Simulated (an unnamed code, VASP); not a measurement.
## AlAs: VASP beside the unnamed code

Aim: how closely do two programs agree when they are given the same cell, functional and k mesh? The cell comes out of the VASP series on this material, whose earlier steps may have relaxed, scaled or displaced it; both programs get it as it stands.

Method: plane waves, with VASP 6.6.1 beside it; relaxation of cell and atoms at PBEsol, in the unnamed code.

## 1. The starting structure

It takes space group F-43m (No. 216, cubic). The conventional cell has a = 5.681 Å, b = 5.681 Å, c = 5.681 Å, α = 90.00°, β = 90.00°, γ = 90.00°. Nearest to Al lie 4 As at 2.46 Å. Nearest to As lie 4 Al at 2.46 Å. Farther neighbours are not listed.

Structure file:

```cif
data_structure
_symmetry_space_group_name_H-M 'F-43m'
_symmetry_Int_Tables_number 216
_cell_length_a 5.6813
_cell_length_b 5.6813
_cell_length_c 5.6813
_cell_angle_alpha 90.000
_cell_angle_beta 90.000
_cell_angle_gamma 90.000
_cell_volume 183.38
loop_
_atom_site_label
_atom_site_type_symbol
_atom_site_symmetry_multiplicity
_atom_site_Wyckoff_symbol
_atom_site_fract_x
_atom_site_fract_y
_atom_site_fract_z
_atom_site_occupancy
Al1 Al 4 a 0.00000 0.00000 0.00000 1
As1 As 4 d 0.25000 0.25000 0.75000 1
```

## 2. The unnamed code: relaxation of cell and atoms, PBEsol

The unnamed code runs on its default PAW (the set named soft_2) files.

The relaxed volume is the usual yardstick between codes: its relative difference is about their pressure difference at one cell divided by the bulk modulus.

input.yaml

```yaml
crystal:
  lattice:
    - [0.0, 2.8406669268, 2.8406669268]
    - [2.8406669268, 0.0, 2.8406669268]
    - [2.8406669268, 2.8406669268, 0.0]
  atoms:
    - { symbol: Al, position: [0.0, 0.0, 0.0] }
    - { symbol: As, position: [0.25, 0.25, 0.25] }
hamiltonian:
  xc: pbesol
  pseudopotentials: { kind: paw }
kpoints:
  mp_grid: { grid: [10, 10, 10] }
scf:
  occupations: { method: gaussian, width: 0.05 }
relax:
  f_tol: 0.01
  max_steps: 60
  cell: { stress_tol: 0.05 }
output:
  forces: true
  stress: true
  write_density: true
  write_potential: true
  elf: true
  volumetric_format: npy
```

Started as:

```bash
> dft run input.yaml --threads 4 --pin off --max-ram 9216MiB --backend cpu --events-out ev --progress --plain --runs-dir out
```

Numbers of over 12 decimals in the logs are rounded to 6 here.

The program printed:

```text
Engine: dft, aarch64-unknown-linux-gnu
Pseudopotentials: kind: paw
Pseudopotential: Al, paw, valence charge 3, recommended cutoff 420 eV (normal), Al.paw
Pseudopotential: As, paw, valence charge 15, recommended cutoff 420 eV (normal), As.paw
Functional definition: PBEsol
  exchange = pbesol_x
  correlation = pbesol_c
Crystal: 2 atoms, lattice volume = 45.845 Å³
Basis set: ecut = 420 eV, 893 PW (Γ), exchange–correlation on 54×54×54 points (8 copies of the dense FFT grid, shifted against one another)
Bands: 13, of which v1, the nominal top of the filled ones, is band 9 counted from 1 (8 counted from 0)
Symmetry: 24 space group operations
Space group: F-43m (ITA 216), of the structure as read, at distance tolerance 3.6e-5 Å
k-points: 47 of 1000 (time reversal used)
Non-local potential: Al, projectors of the file, l = 0: 2, l = 1: 2, l = 2: 1
Non-local potential: As, projectors of the file, l = 0: 2, l = 1: 2, l = 2: 3, l = 3: 1
PAW form: soft (Blöchl's): semilocal exchange-correlation on the pseudo side does not see the compensation charge
PAW frozen core: Al, regenerated for the run's functional, and the local potential with it (the file was generated under x = pbe(κ = 0.804, μ = 0.219515), c = pbe(β = 0.066725))
PAW frozen core: As, regenerated for the run's functional, and the local potential with it (the file was generated under x = pbe(κ = 0.804, μ = 0.219515), c = pbe(β = 0.066725))
PAW one-centre angular grid: Al, 110 points (default); XC on 64 Gauss nodes
PAW one-centre angular grid: As, 590 points (default); XC on 64 Gauss nodes
Initial density: superposition of atomic densities (neutral atoms: chi_scale 0, normalization atom), corrected by the library's trained network
Initial wavefunctions: pseudopotential atomic-orbital guess
Functional: x = pbesol(κ = 0.804, μ = 0.123457), c = pbesol(β = 0.046)
SCF iter   1: F=—  HF=-5338.445421 eV  |F-HF|=—  |Δ(HF+E_count)|=         —  Δρ=2.79e-3  dr2=6.33e-3  ethr=1.77e-3  ⟨swp⟩=5.5  Hψ=3721  notcnv=0
preconditioner: auto → none  [insulator: Δε(μ)=1.309 eV  Ē_g=9.797 eV  σ=0.050 eV  W_gap=1.00  n_scr=14 (ndim 8)  ℏωp=15.5 eV  f_vac=0.006  D(μ)=0.00/eV (n_scr^D=0)  ε∞_Penn≈3.5]
SCF iter   2: F=—  HF=-5338.443509 eV  |F-HF|=—  |Δ(HF+E_count)|=   1.91e-3  Δρ=1.13e-3  dr2=5.96e-4  ethr=3.52e-5  ⟨swp⟩=2.7  Hψ=1338  notcnv=0
SCF iter   3: F=—  HF=-5338.443504 eV  |F-HF|=—  |Δ(HF+E_count)|=   5.64e-6  Δρ=3.61e-4  dr2=5.82e-5  ethr=3.31e-6  ⟨swp⟩=2.0  Hψ=804  notcnv=0
SCF iter   4: F=—  HF=-5338.443483 eV  |F-HF|=—  |Δ(HF+E_count)|=   2.11e-5  Δρ=8.37e-5  dr2=1.79e-6  ethr=3.23e-7  ⟨swp⟩=2.5  Hψ=921  notcnv=0
SCF iter   5: F=—  HF=-5338.443484 eV  |F-HF|=—  |Δ(HF+E_count)|=   8.52e-7  Δρ=1.08e-5  dr2=2.93e-8  ethr=9.92e-9  ⟨swp⟩=2.0  Hψ=1008  notcnv=0
SCF iter   6: F=-5338.443483 eV  HF=-5338.443483 eV  |F-HF|=6.16e-9  |Δ(HF+E_count)|=   9.60e-8  Δρ=3.26e-6  dr2=3.16e-9  ethr=1.63e-10  ⟨swp⟩=7.0  Hψ=3314  notcnv=0
SCF 1 converged in 6 iterations: F = -5338.443483 eV  dr2 = 3.16e-9
  greatest PAW one-centre occupation: 0.999 electrons in one spin orbital (limit 2), on the As atom at site 1 (counted from 0), in its partial waves of l = 2
relax step   1: F+E_penalty+E_count = -5338.44348349 eV  Δ(F+E_penalty+E_count) = +0.000e0 eV  max|allowed force component| = 1.000e-16 eV/Å  Δτ_max = 0.0000 Å  P = -0.251 GPa  Ω = 45.845 Å³  (6 SCF iters, dr2 threshold 1.00e-7 eV, accepted)
[...]
relax step   2: F+E_penalty+E_count = -5338.44363119 eV  Δ(F+E_penalty+E_count) = -1.477e-4 eV  max|allowed force component| = 3.744e-17 eV/Å  Δτ_max = 0.0000 Å  P = -0.029 GPa  Ω = 45.703 Å³  energy of the carried Pulay correction = +2.372e-5 eV  (3 SCF iters, dr2 threshold 1.58e-7 eV, accepted)
[...]
relax step   3: F+E_penalty+E_count = -5338.44360227 eV  Δ(F+E_penalty+E_count) = +2.892e-5 eV  max|allowed force component| = 3.354e-17 eV/Å  Δτ_max = 0.0000 Å  P = -0.030 GPa  Ω = 45.703 Å³  stress off target by 2.96e-2 GPa  SCF on the basis re-selected at this cell (its energy is not comparable with the rows above)  (5 SCF iters)
basis re-selected at this cell: Δ(F+E_penalty+E_count) = +2.892e-5 eV, ΔP = -0.000 GPa vs the last step (what re-selecting the basis moved, of the pressure what is left beyond the Pulay correction that the steps carried, after the strain that the cell walked since its last selection, with what the two solves' SCF thresholds leave and, on support functions, any second-order correction that the steps lacked; it is no m [...]
SCF converged after 5 iterations
Free energy (F): -5338.443602 eV
Harris-Foulkes:  -5338.443602 eV  (|F-HF|=5.46e-12)
Internal energy: -5338.443602 eV  (E = F + TS)
E sigma→0 (E₀):  -5338.443602 eV
Fermi energy:    6.859610 eV
--- Per-component energies (eV) ---
  E_band       = -269.913504
  E_kinetic    = 126.510998
  E_local      = -2121.962901  (includes V_loc(G=0)·N_el)
  E_nonlocal   = -657.653273
  E_hartree    = 1132.411757
  E_xc         = -117.922467
  E_vxc        = -108.258890  (∫ρ·V_xc dr)
  E_paw        = -2248.243793  (= ΣΔE_a)
  E_vpaw       = 226.627043  (= ΣTr[D̂ρ^β])
  E_aug_tail   = 0.000005  (compensation charges beyond the density's cutoff)
  E_ewald      = -1452.569496
  E_core_change = 0.985568  (= ΣΔE_core)
  E_smearing   = -0.000000  (= −TS)
  E_closure    = -0.000000  (closes the sum)
  Σ components = -5338.443602   (vs F -5338.443602, Δ=0.00e0)
--- Forces (eV/Å), atoms counted from 1 ---
  atom   1  Al     0.00000000    -0.00000000    -0.00000000
  atom   2  As    -0.00000000    -0.00000000     0.00000000
  max |Σ_I F_I| component: 6.25e-17 eV/Å
--- Stress (GPa, compression-positive) ---
       -0.029625       0.000000       0.000000
        0.000000      -0.029625       0.000000
        0.000000       0.000000      -0.029625
  P = ⅓ Tr σ = -0.0296 GPa (-0.296 kbar)
--- Band table (eV; the first three rows and the last of 47) ---
  k-point 0: bands = [... 5 lower, -5.6569, 6.1873, 6.1873, 6.1873, 8.0896, 10.4488, 10.4488, 10.4488]
  k-point 1: bands = [... 5 lower, -5.5593, 5.1383, 6.0808, 6.0808, 8.7534, 10.6322, 10.6390, 10.6390]
  k-point 2: bands = [... 5 lower, -5.2799, 3.5512, 5.8406, 5.8406, 8.8549, 10.9824, 10.9824, 11.7646]
  k-point 46: bands = [... 5 lower, -3.6857, 1.0869, 3.1052, 3.4157, 9.8468, 10.8807, 12.4789, 13.1396]
--- Relaxed structure (2 steps of the walk, 2 accepted, 1 SCFs on fresh bases) ---
  F+E_penalty+E_count = -5338.44360227 eV   max|allowed force component| = 3.354e-17 eV/Å   (the final SCF, on the basis selected at the relaxed cell)
  cell:  # Å, volume = 45.7033 Å³
    - [0, 2.837739, 2.837739]
    - [2.837739, 0, 2.837739]
    - [2.837739, 2.837739, 0]
  atoms:
    - { symbol: Al, position: [0, 0, 0] }
    - { symbol: As, position: [0.25, 0.25, 0.25] }
```

The job ended after 2.3 s (4 threads of Arm Neoverse V1, shared host; peak memory 0.36 GiB).

## 3. VASP: relaxation of cell and atoms, PBEsol

The same cell, functional, mesh and smearing now go to VASP, with its own data sets and cutoff.

Lines of VASP's logs that name or quote its potential files are left out.

INCAR

```
SYSTEM = AlAs
PREC = Accurate
ENCUT = 400
EDIFF = 1E-07
NELM = 100
ISMEAR = 0
SIGMA = 0.05
LREAL = .FALSE.
ALGO = Normal
GGA = PS
NBANDS = 10
LORBIT = 11
LWAVE = .FALSE.
LCHARG = .FALSE.
KPAR = 12
IBRION = 2
NSW = 50
ISIF = 3
EDIFFG = -0.003
```

POSCAR

```
AlAs
1.0
    0.0000000000      2.8406669268      2.8406669268
    2.8406669268      0.0000000000      2.8406669268
    2.8406669268      2.8406669268      0.0000000000
Al As
1 1
Direct
    0.0000000000      0.0000000000      0.0000000000
    0.2500000000      0.2500000000      0.2500000000
```

KPOINTS

```
Automatic mesh
0
Gamma
10 10 10
0 0 0
```

Potentials, in the order of the species: Al and As (PBE family, release 64).

Started as:

```bash
> mpirun -np 12 vasp_std
```

The program printed:

```text
[banner, memory and clock lines left out]
running   12 mpi-ranks, on    1 nodes
 distrk:  each k-point on    1 cores,   12 groups
 distr:  one band on    1 cores,    1 groups

 POSCAR found type information on POSCAR AlAs
 POSCAR found :  2 types and       2 ions
|                                                                             |
|           W    W    AA    RRRRR   N    N  II  N    N   GGGG   !!!           |
|           W    W   A  A   R    R  NN   N  II  NN   N  G    G  !!!           |
|           W    W  A    A  R    R  N N  N  II  N N  N  G       !!!           |
|           W WW W  AAAAAA  RRRRR   N  N N  II  N  N N  G  GGG   !            |
|           WW  WW  A    A  R   R   N   NN  II  N   NN  G    G                |
|           W    W  A    A  R    R  N    N  II  N    N   GGGG   !!!           |
|                                                                             |
|     For optimal performance we recommend to set                             |
|       NCORE = 2 up to number-of-cores-per-socket                            |
|     NCORE specifies how many cores store one orbital (NPAR=cpu/NCORE).      |
|     This setting can greatly improve the performance of VASP for DFT.       |
|     The default, NCORE=1 might be grossly inefficient on modern             |
|     multi-core architectures or massively parallel machines. Do your        |
|     Unfortunately you need to use the default for GW and RPA                |
|     calculations (for HF NCORE is supported but not extensively tested      |
|     yet).                                                                   |
|                                                                             |

|                                                                             |
|               ----> ADVICE to this user running VASP <----                  |
|                                                                             |
|     You enforced a specific xc type in the INCAR file but a different       |
|     [... a line on the potential file left out ...]
|     I HOPE YOU KNOW WHAT YOU ARE DOING!                                     |
|                                                                             |

 LDA part: xc-table for (Slater+PW92), standard interpolation
 POSCAR, INCAR and KPOINTS ok, starting setup
 FFT: planning ... GRIDC
 FFT: planning ... GRID_SOFT
 FFT: planning ... GRID
 WAVECAR not read
 entering main loop
       N       E                     dE             d eps       ncg     rms          rms(c)
DAV:   1     0.956845576345E+01    0.95685E+01   -0.26495E+03   964   0.482E+02
DAV:   2    -0.958895368125E+01   -0.19157E+02   -0.18290E+02  1200   0.790E+01
DAV:   3    -0.103256582313E+02   -0.73670E+00   -0.73569E+00  1190   0.165E+01
DAV:   4    -0.103301516301E+02   -0.44934E-02   -0.44931E-02  1096   0.153E+00
DAV:   5    -0.103302224248E+02   -0.70795E-04   -0.70794E-04  1172   0.187E-01    0.324E+00
DAV:   6    -0.101123184981E+02    0.21790E+00   -0.36581E-01   998   0.232E+00    0.185E+00
DAV:   7    -0.100664729148E+02    0.45846E-01   -0.17470E-01  1120   0.171E+00    0.652E-01
DAV:   8    -0.100646975289E+02    0.17754E-02   -0.11061E-02  1008   0.518E-01    0.935E-02
DAV:   9    -0.100647138352E+02   -0.16306E-04   -0.50231E-04  1048   0.128E-01    0.463E-02
DAV:  10    -0.100647626239E+02   -0.48789E-04   -0.60644E-05  1052   0.458E-02    0.599E-03
DAV:  11    -0.100647642566E+02   -0.16327E-05   -0.45432E-06  1134   0.110E-02    0.506E-03
DAV:  12    -0.100647641727E+02    0.83975E-07   -0.16858E-06  1026   0.573E-03    0.306E-03
DAV:  13    -0.100647641750E+02   -0.23006E-08   -0.14633E-07   580   0.188E-03
   1 F= -.10064764E+02 E0= -.10064764E+02  d E =-.100648E+02
 curvature:   0.00 expect dE= 0.000E+00 dE for cont linesearch  0.000E+00
 trial: gam= 0.00000 g(F)=  0.317E-47 g(S)=  0.261E-08 ort = 0.000E+00 (trialstep = 0.100E+01)
 search vector abs. value=  0.271E-08
 reached required accuracy - stopping structural energy minimisation
```

From OUTCAR (step 3):

```text
ion  position               nearest neighbor table
   1  0.000  0.000  0.000-   2 2.46   2 2.46   2 2.46   2 2.46
   2  0.250  0.250  0.250-   1 2.46   1 2.46   1 2.46   1 2.46

  LATTYP: Found a face centered cubic cell.
 ALAT       =     5.6813338536

 Subroutine GETGRP returns: Found 24 space group operations
 (whereof 24 operations were pure point group operations)

The static configuration has the point symmetry T_d .

 Found     47 irreducible k-points:

   k-points           NKPTS =     47   k-points in BZ     NKDIM =     47   number of bands    NBANDS=     10

   dimension x,y,z NGX =    28 NGY =   28 NGZ =   28
   dimension x,y,z NGXF=    56 NGYF=   56 NGZF=   56

   ENCUT  =  400.0 eV  29.40 Ry    5.42 a.u.   6.55  6.55  6.55*2*pi/ulx,y,z

   NELECT =       8.0000    total number of electrons

 k-points in reciprocal lattice and weights: Automatic mesh
   0.00000000  0.00000000  0.00000000       0.001
   0.10000000  0.00000000  0.00000000       0.008
   0.20000000  0.00000000  0.00000000       0.008
   0.30000000  0.00000000  0.00000000       0.008
   0.40000000  0.00000000  0.00000000       0.008
   0.50000000  0.00000000  0.00000000       0.004
   0.10000000  0.10000000  0.00000000       0.006
   0.20000000  0.10000000  0.00000000       0.024
   0.30000000  0.10000000  0.00000000       0.024
[...]
-0.30000000  0.40000000  0.20000000       0.024
  -0.30000000  0.50000000  0.20000000       0.012

 average (electrostatic) potential at core
       1 -76.0502       2 -49.5140

 E-fermi :   3.9521

 k-point     1 :       0.0000    0.0000    0.0000
  band No.  band energies     occupation
      1      -8.1172      2.00000
      2       3.7099      2.00000
      3       3.7099      2.00000
      4       3.7099      2.00000
      5       5.6047      0.00000
      6       7.9541      0.00000
      7       7.9541      0.00000
      8       7.9541      0.00000
      9      12.3615      0.00000
    ...

 k-point     2 :       0.1000    0.0000    0.0000
  band No.  band energies     occupation
      1      -8.0198      2.00000
      2       2.6602      2.00000
      3       3.6031      2.00000
      4       3.6031      2.00000
      5       6.2671      0.00000
      6       8.1390      0.00000
      7       8.1443      0.00000
      8       8.1443      0.00000
      9      12.2074      0.00000
    ...

 k-point     3 :       0.2000    0.0000    0.0000
  band No.  band energies     occupation
      1      -7.7407      2.00000
      2       1.0736      2.00000
      3       3.3625      2.00000
      4       3.3625      2.00000
      5       6.3654      0.00000
      6       8.4879      0.00000
      7       8.4879      0.00000
      8       9.2731      0.00000
      9      11.8230      0.00000
    ...

  Total        0.0001898      0.0001898      0.0001898     -0.0000000      0.0000000      0.0000000
  in kB        0.0066339      0.0066339      0.0066339     -0.0000000      0.0000000      0.0000000
  external PRESSURE =       0.0066339 kB  Pullay stress =       0.0000000 kB

  energy-cutoff  :      400.00
  volume of cell :       45.84
      direct lattice vectors                 reciprocal lattice vectors
     0.000000000  2.840666927  2.840666927    -0.176015004  0.176015004  0.176015004
     2.840666927  0.000000000  2.840666927     0.176015004 -0.176015004  0.176015004
     2.840666927  2.840666927  0.000000000     0.176015004  0.176015004 -0.176015004

 POSITION                                       TOTAL-FORCE (eV/Angst)
 -----------------------------------------------------------------------------------
      0.00000      0.00000      0.00000        -0.000000     -0.000000     -0.000000
      1.42033      1.42033      1.42033         0.000000      0.000000      0.000000
 -----------------------------------------------------------------------------------
    total drift:                                0.000000      0.000000      0.000000

  FREE ENERGIE OF THE ION-ELECTRON SYSTEM (eV)
  ---------------------------------------------------
  free  energy   TOTEN  =       -10.0647641750 eV

  energy  without entropy=      -10.0647641750  energy(sigma->0) =      -10.06476417

 reached required accuracy - stopping structural energy minimisation

 total charge
# of ion       s       p       d       tot
------------------------------------------
    1        0.403   0.364   0.000   0.767
    2        1.198   1.674   0.024   2.895
--------------------------------------------------
tot          1.600   2.038   0.024   3.663

[... 3 further parts left out ...]
```

CONTCAR:

```
AlAs
   1.00000000000000
     0.0000000000000000    2.8406669268000000    2.8406669268000000
     2.8406669268000000    0.0000000000000000    2.8406669268000000
     2.8406669268000000    2.8406669268000000    0.0000000000000000
  Al              As
     1     1
Direct
     0.0000000000000000    0.0000000000000000    0.0000000000000000
     0.2500000000000000    0.2500000000000000    0.2500000000000000
```

The run keeps the 24 symmetry operations of its start, so it cannot find a distortion of lower symmetry.

## 4. Differences

Known differences besides the PAW data sets themselves: both relaxations stop at a tolerance, which leaves soft axes loose, and VASP keeps its plane-wave basis; the data sets hold 18 valence electrons in the unnamed code (default PAW (the set named soft_2) files) and 8 in VASP; the cutoff is 420 eV in the unnamed code and 400 eV in VASP; the unnamed code makes its cores anew for this functional, VASP keeps those of its PBE data sets; VASP leaves aspherical gradient terms in its spheres out (LASPH is not set), the unnamed code keeps them; the unnamed code adds a Pulay correction to the stress that steers its cell, VASP none. Total energies have different zeros and are not compared.

Compared:

```
                                         quantity  unnamed  VASP  difference
                                      volume (Å³)   45.70  45.84     -0.31 %
edge a after relaxation, in the typed setting (Å)   4.013  4.017     -0.10 %
```

The walks stopped with -0.03 GPa left in the unnamed code and 0.00 GPa in VASP; each walk ends within a tolerance, so the volume difference is uncertain by about these residues over the bulk modulus, most in soft cells.

## 5. Outcome

```json
{"difference in volume (relaxation of cell and atoms, PBEsol)": "-0.31 %"}
```

The difference in volume is -0.31 % (relaxation of cell and atoms, PBEsol), within the 1.2 % picked in this series as the mark of a large difference, as far as the stopping tolerances let one tell. How closely two codes agree says nothing of how well the functional describes the real material.

[Lines on the potential files, build, host, timing and source positions are cut from VASP's logs without a mark.]

[Logs are printed without paths, hosts, clocks, repeated set-up lines and the standing remarks that a program may print on its own settings, such as how far it seeks lower states.]

[Hosts, paths, dates, database ids (printed as entryN), source tags and the programs' standing remarks are cut or masked in the printed files.]
